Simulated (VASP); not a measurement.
# ScIr (Pm-3m) in VASP: notebook

The runs below take ScIr through single point, with PBEsol.

Program: VASP 6.6.1. These are calculated values, not measurements. Logs are shortened: lines on timing, memory, paths and dates and some standing lists are left out, and cuts for length are marked.

### Step 1. The cell of the first run

Symmetry: Pm-3m, No. 221, cubic system. The conventional cell has a = 3.141 Å, b = 3.141 Å, c = 3.141 Å, α = 90.00°, β = 90.00°, γ = 90.00°. Within 3.6 Å of Sc (site symmetry m-3m) lie 8 Ir at 2.72 Å and 6 Sc at 3.14 Å. Within 3.6 Å of Ir (site symmetry m-3m) lie 8 Sc at 2.72 Å and 6 Ir at 3.14 Å.

### Step 2. Single point, PBEsol

Input file INCAR:

```
SYSTEM = ScIr
ALGO = Normal
EDIFF = 1E-6
ENCUT = 500
GGA = PS
GGA_COMPAT = .False.
ISIF = 2
ISMEAR = 1
LASPH = .True.
LCHARG = .False.
LREAL = .False.
LWAVE = .False.
NBANDS = 17
NELM = 120
PREC = Accurate
SIGMA = 0.1
```

Input file KPOINTS:

```
k-points
0
Gamma
  7 7 7
  0 0 0
```

Input file POSCAR:

```
ScIr
1.0
    3.1405530645      0.0000000000      0.0000000000
    0.0000000000      3.1405530645      0.0000000000
    0.0000000000      0.0000000000      3.1405530645
Sc Ir
1 1
Direct
    0.5000000000      0.5000000000      0.5000000000
    0.0000000000      0.0000000000      0.0000000000
```

Potentials or basis: VASP PAW PBE potentials, release 64 (Sc_sv, Ir).

Launch:

```bash
cat potpaw_PBE.64/Sc_sv/POTCAR potpaw_PBE.64/Ir/POTCAR > POTCAR
mpirun -np 1 vasp_std > vasp.out
```

OUTCAR:

```text
SYSTEM = ScIr
   EDIFF = 1E-6
   ENCUT = 500
   GGA = PS
   ISIF = 2
   ISMEAR = 1
   LASPH = .True.
   LREAL = .False.
   NELM = 120
   PREC = Accurate

 ion  position               nearest neighbor table
   1  0.500  0.500  0.500-   2 2.72   2 2.72   2 2.72   2 2.72   2 2.72   2 2.72   2 2.72   2 2.72

   2  0.000  0.000  0.000-   1 2.72   1 2.72   1 2.72   1 2.72   1 2.72   1 2.72   1 2.72   1 2.72

  LATTYP: Found a simple cubic cell.
 ALAT       =     3.1405530645

  Lattice vectors:

 A1 = (   3.1405530645,   0.0000000000,   0.0000000000)
 A2 = (   0.0000000000,   3.1405530645,   0.0000000000)
 A3 = (   0.0000000000,   0.0000000000,   3.1405530645)

Analysis of symmetry for initial positions (statically):
=====================================================================
 Subroutine PRICEL returns:
 Original cell was already a primitive cell.

 Routine SETGRP: Setting up the symmetry group for a
 simple cubic supercell.

 Subroutine GETGRP returns: Found 48 space group operations
 (whereof 48 operations were pure point group operations)
 out of a pool of 48 trial point group operations.

The static configuration has the point symmetry O_h .

Analysis of symmetry for dynamics (positions and initial velocities):
=====================================================================
 Subroutine PRICEL returns:
 Original cell was already a primitive cell.

 Routine SETGRP: Setting up the symmetry group for a
 simple cubic supercell.

 Subroutine GETGRP returns: Found 48 space group operations
 (whereof 48 operations were pure point group operations)
 out of a pool of 48 trial point group operations.

The dynamic configuration has the point symmetry O_h .

 Subroutine INISYM returns: Found 48 space group operations
 (whereof 48 operations are pure point group operations),
 and found     1 'primitive' translations

----------------------------------------------------------------------------------------

                                     Primitive cell

  volume of cell :      30.9755

  direct lattice vectors                    reciprocal lattice vectors
     3.140553065  0.000000000  0.000000000     0.318415253  0.000000000  0.000000000
     0.000000000  3.140553065  0.000000000     0.000000000  0.318415253  0.000000000
     0.000000000  0.000000000  3.140553065     0.000000000  0.000000000  0.318415253

  length of vectors
     3.140553065  3.140553065  3.140553065     0.318415253  0.318415253  0.318415253

  position of ions in fractional coordinates (direct lattice)
     0.500000000  0.500000000  0.500000000
     0.000000000  0.000000000  0.000000000

  ion indices of the primitive-cell ions
   primitive index   ion index
                 1           1
                 2           2

----------------------------------------------------------------------------------------

 KPOINTS: k-points

Automatic generation of k-mesh.
 Grid dimensions read from file:
 generate k-points for:    7    7    7

 Generating k-lattice:

  Cartesian coordinates                     Fractional coordinates (reciprocal lattice)
     0.045487893  0.000000000  0.000000000     0.142857143  0.000000000  0.000000000
     0.000000000  0.045487893  0.000000000     0.000000000  0.142857143  0.000000000
     0.000000000  0.000000000  0.045487893     0.000000000  0.000000000  0.142857143

  Length of vectors
     0.045487893  0.045487893  0.045487893

  Shift w.r.t. Gamma in fractional coordinates (k-lattice)
     0.000000000  0.000000000  0.000000000

 Subroutine IBZKPT returns following result:
 ===========================================

 Found     20 irreducible k-points:

 Following reciprocal coordinates:
            Coordinates               Weight
  0.000000  0.000000  0.000000      1.000000
  0.142857  0.000000  0.000000      6.000000
  0.285714  0.000000  0.000000      6.000000
  0.428571  0.000000  0.000000      6.000000
  0.142857  0.142857  0.000000     12.000000
  0.285714  0.142857  0.000000     24.000000
[... 12 lines left out ...]
  0.428571  0.428571  0.285714     24.000000
  0.428571  0.428571  0.428571      8.000000
   k-points           NKPTS =     20   k-points in BZ     NKDIM =     20   number of bands    NBANDS=     17
   number of dos      NEDOS =    301   number of ions     NIONS =      2
   total plane-waves  NPLWV =  13824
   dimension x,y,z NGX =    24 NGY =   24 NGZ =   24
   dimension x,y,z NGXF=    48 NGYF=   48 NGZF=   48
   ions per type =               1   1
   NGX,Y,Z   is equivalent  to a cutoff of  12.70, 12.70, 12.70 a.u.
   NGXF,Y,Z  is equivalent  to a cutoff of  25.41, 25.41, 25.41 a.u.
 SYSTEM =  ScIr
   PREC   = accura    normal or accurate (medium, high low for compatibility)
   ISTART =      0    job   : 0-new  1-cont  2-samecut
   ICHARG =      2    charge: 1-file 2-atom 10-const
   ISPIN  =      1    spin polarized calculation?
   LNONCOLLINEAR =      F non collinear calculations
   LSORBIT =      F    spin-orbit coupling
   LASPH  =      T    aspherical Exc in radial PAW
   ENCUT  =  500.0 eV  36.75 Ry    6.06 a.u.   5.73  5.73  5.73*2*pi/ulx,y,z
   NELM   =    120;   NELMIN=  2; NELMDL= -5     # of ELM steps
   EDIFF  = 0.1E-05   stopping-criterion for ELM
   LREAL  =      F    real-space projection
   EDIFFG = 0.1E-04   stopping-criterion for IOM
   NSW    =      0    number of steps for IOM
   IBRION =     -1    ionic relax: 0-MD 1-quasi-New 2-CG
   NFREE  =      0    steps in history (QN), initial steepest desc. (CG)
   ISIF   =      2    stress and relaxation
   ISYM   =      2    0-nonsym 1-usesym 2-fastsym
   POTIM  = 0.5000    time-step for ionic-motion
   TEBEG  =    0.0;   TEEND  =   0.0 temperature during run
   PSTRESS=    0.0 pullay stress
   NELECT =      20.0000    total number of electrons
   NUPDOWN=      -1.0000    fix difference up-down
   EMIN   =  10.00;   EMAX   =-10.00  energy-range for DOS
   EFERMI =   0.00;   METHOD = LEGACY
   ISMEAR =     1;   SIGMA  =   0.10  broadening in eV -4-tet -1-fermi 0-gaus
   EFERMI_NEDOS =   21; number of points for ismear=-14 and -15
   IALGO  =     38    algorithm
   IMIX   =      4    mixing-type and parameters
     AMIX     =   0.40;   BMIX     =  1.00
     AMIX_MAG =   1.60;   BMIX_MAG =  1.00
  volume/ion in A,a.u.               =      15.49       104.52
  Fermi-wavevector in a.u.,A,eV,Ry     =   1.414964  2.673894 27.240535  2.002123
  Thomas-Fermi vector in A             =   2.536452
   LORBIT       =      0    0 simple, 1 ext, 2 COOP (PROOUT), +10 PAW based schemes
   GGA     = PS    functional components
   LHFCALC =     F    Hartree Fock is set to
   AEXX    =    0.0000 exact exchange contribution
   IVDW    =     0    specifies the selected vdW correction
   LEPSILON=     F    determine dielectric tensor
   LRPA    =     F    only Hartree local field effects (RPA)
 non-spin polarized calculation
 Methfessel and Paxton  Order N= 1 SIGMA  =   0.10
  energy-cutoff  :      500.00
  volume of cell :       30.98
 maximum number of plane-waves:       808
 NGX is ok and might be reduce to    24
   NGX = 11   NGY = 11   NGZ = 11

 number of electron      19.9999996 magnetization

 Free energy of the ion-electron system (eV)
  ---------------------------------------------------
  ext. energy  EPLUGINS =         0.00000000
  ---------------------------------------------------
  free energy    TOTEN  =       -18.48458771 eV

  energy without entropy =      -18.48479107  energy(sigma->0) =      -18.48465550

 E-fermi :   7.4753     XC(G=0): -12.8181

 val. band max:        7.3911584253   @ k =   0.4286   0.4286   0.0000
 cond. band min:       8.0062343330   @ k =   0.4286   0.0000   0.0000
 fundamental gap:      0.6150759076
 Fermi energy:         7.4753338927

 k-point     1 :       0.0000    0.0000    0.0000
  band No.  band energies     occupation
      1     -40.9600      2.00000
      2     -19.5794      2.00000
      3     -19.5794      2.00000
      4     -19.5794      2.00000
      5      -0.4296      2.00000
      6       2.4845      2.00000
[... 9 lines left out ...]
     16      16.5253      0.00000
     17      16.5253      0.00000

 k-point     2 :       0.1429    0.0000    0.0000
  band No.  band energies     occupation
      1     -40.9521      2.00000
      2     -19.6560      2.00000
      3     -19.5771      2.00000
      4     -19.5771      2.00000
      5      -0.0004      2.00000
      6       2.6599      2.00000
[... 9 lines left out ...]
     16      15.1894      0.00000
     17      17.9156      0.00000

 k-point     3 :       0.2857    0.0000    0.0000
  band No.  band energies     occupation
      1     -40.9341      2.00000
      2     -19.8242      2.00000
      3     -19.5719      2.00000
      4     -19.5719      2.00000
      5       1.1163      2.00000
      6       3.1226      2.00000
[... 9 lines left out ...]
     16      13.3075      0.00000
     17      20.6182      0.00000

 k-point     4 :       0.4286    0.0000    0.0000
  band No.  band energies     occupation
      1     -40.9196      2.00000
      2     -19.9557      2.00000
      3     -19.5677      2.00000
      4     -19.5677      2.00000
      5       2.2455      2.00000
      6       3.6081      2.00000
[... 9 lines left out ...]
     16      12.9910      0.00000
     17      23.4521      0.00000
[... 263 lines left out ...]
      1     -40.8804      2.00000
      2     -19.8776      2.00000
      3     -19.7589      2.00000
      4     -19.7438      2.00000
      5       3.5651      2.00000
      6       3.9985      2.00000
[... 9 lines left out ...]
     16      15.2540      0.00000
     17      16.6579      0.00000

 k-point    19 :       0.4286    0.4286    0.2857
  band No.  band energies     occupation
      1     -40.8689      2.00000
      2     -19.8653      2.00000
      3     -19.8645      2.00000
      4     -19.7443      2.00000
      5       3.5039      2.00000
      6       4.0676      2.00000
[... 9 lines left out ...]
     16      15.2742      0.00000
     17      15.7711      0.00000

 k-point    20 :       0.4286    0.4286    0.4286
  band No.  band energies     occupation
      1     -40.8568      2.00000
      2     -19.8633      2.00000
      3     -19.8633      2.00000
      4     -19.8589      2.00000
      5       3.8619      2.00000
      6       4.0641      2.00000
[... 9 lines left out ...]
     16      16.5867      0.00000
     17      17.7751      0.00000

------------------------ aborting loop because EDIFF is reached ----------------------------------------

  FORCE on cell =-STRESS in cart. coord.  units (eV):
  Direction    XX          YY          ZZ          XY          YZ          ZX
  --------------------------------------------------------------------------------------
  -------------------------------------------------------------------------------------
  Total        1.8821409      1.8821409      1.8821409      0.0000000      0.0000000     -0.0000000
  in kB       97.3518703     97.3518703     97.3518703      0.0000000      0.0000000     -0.0000000
  external PRESSURE =      97.3518703 kB  Pullay stress =       0.0000000 kB

 VOLUME and BASIS-vectors are now :
 -----------------------------------------------------------------------------
  energy-cutoff  :      500.00
  volume of cell :       30.98
      direct lattice vectors                 reciprocal lattice vectors
     3.140553065  0.000000000  0.000000000     0.318415253  0.000000000  0.000000000
     0.000000000  3.140553065  0.000000000     0.000000000  0.318415253  0.000000000
     0.000000000  0.000000000  3.140553065     0.000000000  0.000000000  0.318415253

 POSITION                                       TOTAL-FORCE (eV/Angst)
 -----------------------------------------------------------------------------------
      1.57028      1.57028      1.57028         0.000000      0.000000      0.000000
      0.00000      0.00000      0.00000         0.000000      0.000000      0.000000
 -----------------------------------------------------------------------------------
    total drift:                                0.000000      0.000000     -0.000000

  FREE ENERGIE OF THE ION-ELECTRON SYSTEM (eV)
  ---------------------------------------------------
  free  energy   TOTEN  =       -18.4845877124 eV

  energy  without entropy=      -18.4847910704  energy(sigma->0) =      -18.48465550
```

It took 8.8 s on 1 thread of AMD EPYC 7R13 (Zen 3), shared host; peak memory 0.11 GiB.

Results:

* Free energy: -18.4846 eV
* Pressure: 9.7 GPa
* Band gap on the k mesh: 0.61 eV (least direct gap 1.47 eV)

Caveat: the cell stands under pressure; the PAW data sets were made with another functional, which shifts forces and pressure a little; spin-orbit coupling is left out, which moves the levels of the heavy elements; an odd mesh through Γ misses points on the zone boundary, where band edges can lie.

### Step 3. Single point, PBEsol

This run uses another cell than the first one, of 15.82 Å³/atom.

Input file INCAR:

```
ALGO = Normal
EDIFF = 1E-6
ENCUT = 500
GGA = PS
GGA_COMPAT = F
ISIF = 2
ISMEAR = 1
LASPH = T
LCHARG = F
LREAL = F
LWAVE = F
NBANDS = 17
NELM = 120
PREC = Accurate
SIGMA = 0.1
```

Input file KPOINTS:

```
k-points
0
Gamma
  7 7 7
```

Input file POSCAR:

```
ScIr
1.0
    3.1626703641      0.0000000000      0.0000000000
    0.0000000000      3.1626703641      0.0000000000
    0.0000000000      0.0000000000      3.1626703641
Sc Ir
1 1
Direct
    0.5000000000      0.5000000000      0.5000000000
    0.0000000000      0.0000000000      0.0000000000
```

Potentials or basis: VASP PAW PBE potentials, release 64 (Sc_sv, Ir).

Launch:

```bash
cat potpaw_PBE.64/Sc_sv/POTCAR potpaw_PBE.64/Ir/POTCAR > POTCAR
mpirun -np 1 vasp_std > vasp.out
```

OUTCAR:

```text
EDIFF = 1E-6
   ENCUT = 500
   GGA = PS
   ISIF = 2
   ISMEAR = 1
   LASPH = T
   LREAL = F
   NELM = 120
   PREC = Accurate

 ion  position               nearest neighbor table
   1  0.500  0.500  0.500-   2 2.74   2 2.74   2 2.74   2 2.74   2 2.74   2 2.74   2 2.74   2 2.74

   2  0.000  0.000  0.000-   1 2.74   1 2.74   1 2.74   1 2.74   1 2.74   1 2.74   1 2.74   1 2.74

  LATTYP: Found a simple cubic cell.
 ALAT       =     3.1626703641

  Lattice vectors:

 A1 = (   3.1626703641,   0.0000000000,   0.0000000000)
 A2 = (   0.0000000000,   3.1626703641,   0.0000000000)
 A3 = (   0.0000000000,   0.0000000000,   3.1626703641)

Analysis of symmetry for initial positions (statically):
=====================================================================
 Subroutine PRICEL returns:
 Original cell was already a primitive cell.

 Routine SETGRP: Setting up the symmetry group for a
 simple cubic supercell.

 Subroutine GETGRP returns: Found 48 space group operations
 (whereof 48 operations were pure point group operations)
[... 156 lines left out ...]
  free energy    TOTEN  =       -18.51546881 eV

  energy without entropy =      -18.51567258  energy(sigma->0) =      -18.51553674

 E-fermi :   7.2166     XC(G=0): -12.7035

 val. band max:        7.1324262171   @ k =   0.4286   0.4286   0.0000
 cond. band min:       7.8122896072   @ k =   0.4286   0.0000   0.0000
 fundamental gap:      0.6798633901
 Fermi energy:         7.2165905643

 k-point     1 :       0.0000    0.0000    0.0000
  band No.  band energies     occupation
      1     -41.2529      2.00000
      2     -19.8744      2.00000
      3     -19.8744      2.00000
      4     -19.8744      2.00000
      5      -0.5684      2.00000
      6       2.3994      2.00000
[... 377 lines left out ...]
      4     -20.1330      2.00000
      5       3.7035      2.00000
      6       3.8975      2.00000
[... 9 lines left out ...]
     16      16.1487      0.00000
     17      17.3315      0.00000

------------------------ aborting loop because EDIFF is reached ----------------------------------------

  FORCE on cell =-STRESS in cart. coord.  units (eV):
  Direction    XX          YY          ZZ          XY          YZ          ZX
  --------------------------------------------------------------------------------------
  -------------------------------------------------------------------------------------
  Total        1.0180742      1.0180742      1.0180742     -0.0000000     -0.0000000      0.0000000
  in kB       51.5618203     51.5618203     51.5618203     -0.0000000     -0.0000000      0.0000000
  external PRESSURE =      51.5618203 kB  Pullay stress =       0.0000000 kB

 VOLUME and BASIS-vectors are now :
 -----------------------------------------------------------------------------
  energy-cutoff  :      500.00
  volume of cell :       31.63
      direct lattice vectors                 reciprocal lattice vectors
     3.162670364  0.000000000  0.000000000     0.316188500  0.000000000  0.000000000
     0.000000000  3.162670364  0.000000000     0.000000000  0.316188500  0.000000000
     0.000000000  0.000000000  3.162670364     0.000000000  0.000000000  0.316188500

 POSITION                                       TOTAL-FORCE (eV/Angst)
 -----------------------------------------------------------------------------------
      1.58134      1.58134      1.58134         0.000000      0.000000      0.000000
      0.00000      0.00000      0.00000         0.000000      0.000000      0.000000
 -----------------------------------------------------------------------------------
    total drift:                                0.000000      0.000000     -0.000000

  FREE ENERGIE OF THE ION-ELECTRON SYSTEM (eV)
  ---------------------------------------------------
  free  energy   TOTEN  =       -18.5154688112 eV

  energy  without entropy=      -18.5156725835  energy(sigma->0) =      -18.51553674
```

OSZICAR:

```text
N       E                     dE             d eps       ncg     rms          rms(c)
DAV:   1     0.198956548555E+03    0.19896E+03   -0.98739E+03   696   0.124E+03
DAV:   2    -0.108569874693E+02   -0.20981E+03   -0.20305E+03   688   0.397E+02
DAV:   3    -0.195624378794E+02   -0.87055E+01   -0.84717E+01   899   0.921E+01
DAV:   4    -0.197831601044E+02   -0.22072E+00   -0.22011E+00   939   0.166E+01
DAV:   5    -0.197883352956E+02   -0.51752E-02   -0.51750E-02   904   0.206E+00    0.133E+01
DAV:   6    -0.187450146879E+02    0.10433E+01   -0.14348E+00   945   0.178E+01    0.518E+00
DAV:   7    -0.185350675856E+02    0.20995E+00   -0.71300E-01   951   0.924E+00    0.100E+00
DAV:   8    -0.185220439133E+02    0.13024E-01   -0.76284E-02  1123   0.253E+00    0.597E-01
DAV:   9    -0.185157857491E+02    0.62582E-02   -0.16026E-02   776   0.168E+00    0.178E-01
DAV:  10    -0.185154641473E+02    0.32160E-03   -0.11759E-03  1019   0.422E-01    0.428E-02
DAV:  11    -0.185154720441E+02   -0.78969E-05   -0.92680E-05  1050   0.115E-01    0.143E-02
DAV:  12    -0.185154689501E+02    0.30941E-05   -0.15943E-05   880   0.504E-02    0.155E-03
DAV:  13    -0.185154688112E+02    0.13884E-06   -0.31349E-07   359   0.631E-03
   1 F= -.18515469E+02 E0= -.18515537E+02  d E =0.203772E-03
```

Wall time 9 s (1 thread of AMD EPYC 7R13 (Zen 3), shared host); peak memory 0.12 GiB.

Results:

| Item | Value |
| --- | --- |
| Free energy | -18.5155 eV |
| Pressure | 5.2 GPa |
| Band gap on the k mesh | 0.68 eV (least direct gap 1.49 eV) |

Levels at points of the mesh, in eV from the valence-band top:
```csv
k point,band 6,band 7,band 8,band 9,band 10,band 11,band 12,band 13,band 14,band 15
"(0.00, 0.00, 0.00)",-4.73,-4.73,-1.41,-1.41,-1.41,2.82,2.82,5.05,5.05,5.05
```

Caveat: the cell stands under pressure; the PAW data sets were made with another functional, which shifts forces and pressure a little; spin-orbit coupling is left out, which moves the levels of the heavy elements; an odd mesh through Γ misses points on the zone boundary, where band edges can lie.
